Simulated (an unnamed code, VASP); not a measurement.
# Ga2O3 (C2/m) in two plane-wave programs, part 2 of 2

One calculation is typed for both programs; each brings its own data sets. How far apart do they land? The cell is taken from a series of runs on this material, whose earlier steps may have relaxed, scaled, displaced or heated it; both programs get it as it stands.

VASP 6.6.1 and the unnamed code.

So far: The starting structure; the unnamed code: single point, PBE0 form with 25 % exact exchange.

### Step 3. VASP: single point, PBE0 form with 25 % exact exchange

Level of this step: PBE0; plane waves and PAW (Ga_d, O) (VASP).

The same cell, functional and mesh now go to VASP, with its own data sets.

Lines of VASP's logs that name or quote its potential files are left out.

The run reads the wave functions of an earlier VASP run, which isn't shown here.

INCAR

```
SYSTEM = Ga2O3
PREC = Accurate
ENCUT = 520
EDIFF = 1E-06
NELM = 100
ISMEAR = 0
SIGMA = 0.01
LREAL = Auto
ALGO = Normal
LHFCALC = .TRUE.
AEXX = 0.25
GGA = PE
LASPH = .TRUE.
NBANDS = 306
PRECFOCK = Fast
LORBIT = 11
LWAVE = .FALSE.
LCHARG = .FALSE.
ISIF = 2
```

POSCAR

```
Ga2O3
1.0
   12.2779582000      0.0000000000      0.0078688700
    0.0000000000      9.1418946000      0.0000000000
   -1.3802268800      0.0000000000      5.6439576100
Ga O
24 36
Direct
    0.3412800000      0.0000000000      0.6854400000
    0.8412800000      0.1666700000      0.6854400000
    0.1587200000      0.1666700000      0.3145600000
    0.6587200000      0.0000000000      0.3145600000
    0.4094900000      0.1666700000      0.2046000000
    0.9094900000      0.0000000000      0.2046000000
    0.0905100000      0.0000000000      0.7954000000
    0.5905100000      0.1666700000      0.7954000000
    0.3412800000      0.3333300000      0.6854400000
    0.8412800000      0.5000000000      0.6854400000
    0.1587200000      0.5000000000      0.3145600000
    0.6587200000      0.3333300000      0.3145600000
    0.4094900000      0.5000000000      0.2046000000
    0.9094900000      0.3333300000      0.2046000000
    0.0905100000      0.3333300000      0.7954000000
    0.5905100000      0.5000000000      0.7954000000
    0.3412800000      0.6666700000      0.6854400000
    0.8412800000      0.8333300000      0.6854400000
    0.1587200000      0.8333300000      0.3145600000
    0.6587200000      0.6666700000      0.3145600000
    0.4094900000      0.8333300000      0.2046000000
    0.9094900000      0.6666700000      0.2046000000
    0.0905100000      0.6666700000      0.7954000000
    0.5905100000      0.8333300000      0.7954000000
    0.0037900000      0.1666700000      0.7440800000
    0.5037900000      0.0000000000      0.7440800000
    0.4962100000      0.0000000000      0.2559200000
    0.9962100000      0.1666700000      0.2559200000
    0.3267900000      0.1666700000      0.4372400000
    0.8267900000      0.0000000000      0.4372400000
    0.1732100000      0.0000000000      0.5627600000
    0.6732100000      0.1666700000      0.5627600000
    0.1652700000      0.0000000000      0.1095300000
    0.6652700000      0.1666700000      0.1095300000
    0.3347300000      0.1666700000      0.8904700000
    0.8347300000      0.0000000000      0.8904700000
    0.0037900000      0.5000000000      0.7440800000
    0.5037900000      0.3333300000      0.7440800000
    0.4962100000      0.3333300000      0.2559200000
    0.9962100000      0.5000000000      0.2559200000
    0.3267900000      0.5000000000      0.4372400000
    0.8267900000      0.3333300000      0.4372400000
    0.1732100000      0.3333300000      0.5627600000
    0.6732100000      0.5000000000      0.5627600000
    0.1652700000      0.3333300000      0.1095300000
    0.6652700000      0.5000000000      0.1095300000
    0.3347300000      0.5000000000      0.8904700000
    0.8347300000      0.3333300000      0.8904700000
    0.0037900000      0.8333300000      0.7440800000
    0.5037900000      0.6666700000      0.7440800000
    0.4962100000      0.6666700000      0.2559200000
    0.9962100000      0.8333300000      0.2559200000
    0.3267900000      0.8333300000      0.4372400000
    0.8267900000      0.6666700000      0.4372400000
    0.1732100000      0.6666700000      0.5627600000
    0.6732100000      0.8333300000      0.5627600000
    0.1652700000      0.6666700000      0.1095300000
    0.6652700000      0.8333300000      0.1095300000
    0.3347300000      0.8333300000      0.8904700000
    0.8347300000      0.6666700000      0.8904700000
```

KPOINTS

```
Automatic mesh
0
Gamma
1 1 2
0 0 0
```

PAW data sets: Ga_d and O (PBE family, release 64).

Launch:

```
$ export OMP_NUM_THREADS=3
$ mpirun -np 1 vasp_std
```

Numbers of over 12 decimals in the logs are rounded to 6 here.

What it wrote:

```text
[banner, memory and clock lines left out]
running    1 mpi-ranks, on    1 nodes
[...]
Offloading initialized ...    1 GPUs detected
[...]
LDA part: xc-table for (Slater+PW92), standard interpolation
 found WAVECAR, reading the header
 POSCAR, INCAR and KPOINTS ok, starting setup
[...]
reading WAVECAR
 the WAVECAR file was read successfully
 initial charge from wavefunction
 entering main loop
       N       E                     dE             d eps       ncg     rms          rms(c)
DAV:   1    -0.478237670222E+03   -0.47824E+03   -0.14736E+01  1712   0.267E+01    0.262E+00
DAV:   2    -0.478554658658E+03   -0.31699E+00   -0.32498E+00  1568   0.669E+00    0.187E+00
DAV:   3    -0.478539028292E+03    0.15630E-01   -0.46245E-01  1696   0.211E+00    0.125E+00
DAV:   4    -0.478522855182E+03    0.16173E-01   -0.50977E-02  1560   0.739E-01    0.770E-01
[...]
DAV:  12    -0.478514414246E+03    0.35325E-05   -0.34056E-06   936   0.152E-02    0.100E-02
DAV:  13    -0.478514412685E+03    0.15604E-05   -0.22809E-06   784   0.841E-03    0.588E-03
DAV:  14    -0.478514411989E+03    0.69635E-06   -0.11945E-06   720   0.733E-03
   1 F= -.47851441E+03 E0= -.47851441E+03  d E =-.581947E-16
```

Hardware: 1 × NVIDIA H100 80GB HBM3 (shared with other runs) with 1 MPI rank × 3 threads of AMD EPYC 7R13 (Zen 3), shared host.

OUTCAR, selected parts (step 3):

```text
  Total       -5.5042715     -1.1432112     -3.1036473      0.0000000      0.0000000     -0.9333511
  in kB      -13.9186229     -2.8908323     -7.8481768      0.0000000      0.0000000     -2.3601601
  external PRESSURE =      -8.2192107 kB  Pullay stress =       0.0000000 kB

 POSITION                                       TOTAL-FORCE (eV/Angst)
 -----------------------------------------------------------------------------------
      3.24416      0.00000      3.87128        -0.036081     -0.000000      0.022698
      9.38314      1.52368      3.87521        -0.037469     -0.002503      0.021732
      1.51459      1.52368      1.77661         0.037469     -0.002503     -0.021732
      7.65357      0.00000      1.78055         0.036081     -0.000000     -0.022698
      4.74531      1.52368      1.15798        -0.036587     -0.004081      0.005686
     10.88429      0.00000      1.16191        -0.033992     -0.000000      0.008498
      0.01345      0.00000      4.48992         0.033992     -0.000000     -0.008498
      6.15242      1.52368      4.49385         0.036587     -0.004081     -0.005686
      3.24416      3.04727      3.87128        -0.037469      0.002503      0.021732
      9.38314      4.57095      3.87521        -0.036081     -0.000000      0.022698
      1.51459      4.57095      1.77661         0.036081     -0.000000     -0.022698
      7.65357      3.04727      1.78055         0.037469      0.002503     -0.021732
      4.74531      4.57095      1.15798        -0.033992     -0.000000      0.008498
     10.88429      3.04727      1.16191        -0.036587      0.004081      0.005686
[...]
-----------------------------------------------------------------------------------
    total drift:                               -0.000099      0.000016     -0.000103

  FREE ENERGIE OF THE ION-ELECTRON SYSTEM (eV)
  ---------------------------------------------------
  free  energy   TOTEN  =      -478.5144119890 eV

  energy  without entropy=     -478.5144119890  energy(sigma->0) =     -478.51441199

[... 2 further parts left out ...]
```

The run ends at a pressure of -0.82 GPa, with forces up to 0.19 eV/Å.

### Step 4. Side by side

Known differences besides the potentials themselves: exact exchange at q = 0 is treated differently, which shows on coarse meshes; VASP keeps PBE cores, the unnamed code makes them for the functional; fixed occupations in the unnamed code, narrow Gaussian smearing in VASP; the cutoff is 420 eV in the unnamed code and 520 eV in VASP (PREC = Accurate, projectors in real space); VASP takes a coarser grid for exact exchange (PRECFOCK = Fast). Total energies have different zeros and are not compared.

Both answers:

| quantity | unnamed code | VASP | difference |
| --- | --- | --- | --- |
| gap on the k mesh (eV) | 4.886 | 4.917 | -0.030 |

Forces on 8 of the 60 atoms, those with the largest forces and the largest differences (eV/Å; atoms numbered as in POSCAR):

| atom | unnamed code x, y, z | VASP x, y, z |
| --- | --- | --- |
| O36 | 0.177, 0.000, 0.085 | 0.163, 0.000, 0.105 |
| O45 | -0.177, 0.000, -0.085 | -0.161, -0.003, -0.102 |
| O46 | -0.177, 0.000, -0.085 | -0.163, 0.000, -0.105 |
| O47 | 0.177, 0.000, 0.085 | 0.163, 0.000, 0.105 |
| O48 | 0.177, 0.000, 0.085 | 0.161, -0.003, 0.102 |
| O58 | -0.177, 0.000, -0.085 | -0.161, -0.003, -0.102 |
| O59 | 0.177, 0.000, 0.085 | 0.161, -0.003, 0.102 |
| O60 | 0.177, 0.000, 0.085 | 0.161, 0.003, 0.102 |

The forces differ by 10 meV/Å r.m.s., which is 15.6 % of the r.m.s. force of 0.065 eV/Å (both taken over all components). A gap on the mesh is an upper bound, since the band edges may lie between its points.

### Step 5. What came out

| Quantity | Value |
| --- | --- |
| r.m.s. force difference (single point, PBE0 form with 25 % exact exchange) | 10 meV/Å |

What this shows: The r.m.s. force difference is 10 meV/Å (single point, PBE0 form with 25 % exact exchange), within the 12 meV/Å picked in this series as the mark of a large difference. Such differences can come from data sets, numerical settings and the points named under the comparisons, not from the functional's error against experiment.

[Lines on the potential files, build, host, timing and source positions are cut from VASP's logs without a mark.]

[Logs are printed without paths, hosts, clocks, repeated set-up lines and the standing remarks that a program may print on its own settings, such as how far it seeks lower states.]

[Hosts, paths, dates, database ids (printed as entryN), source tags and the programs' standing remarks are cut or masked in the printed files.]

[VASP runs that did not converge can be left out without a line of their own.]
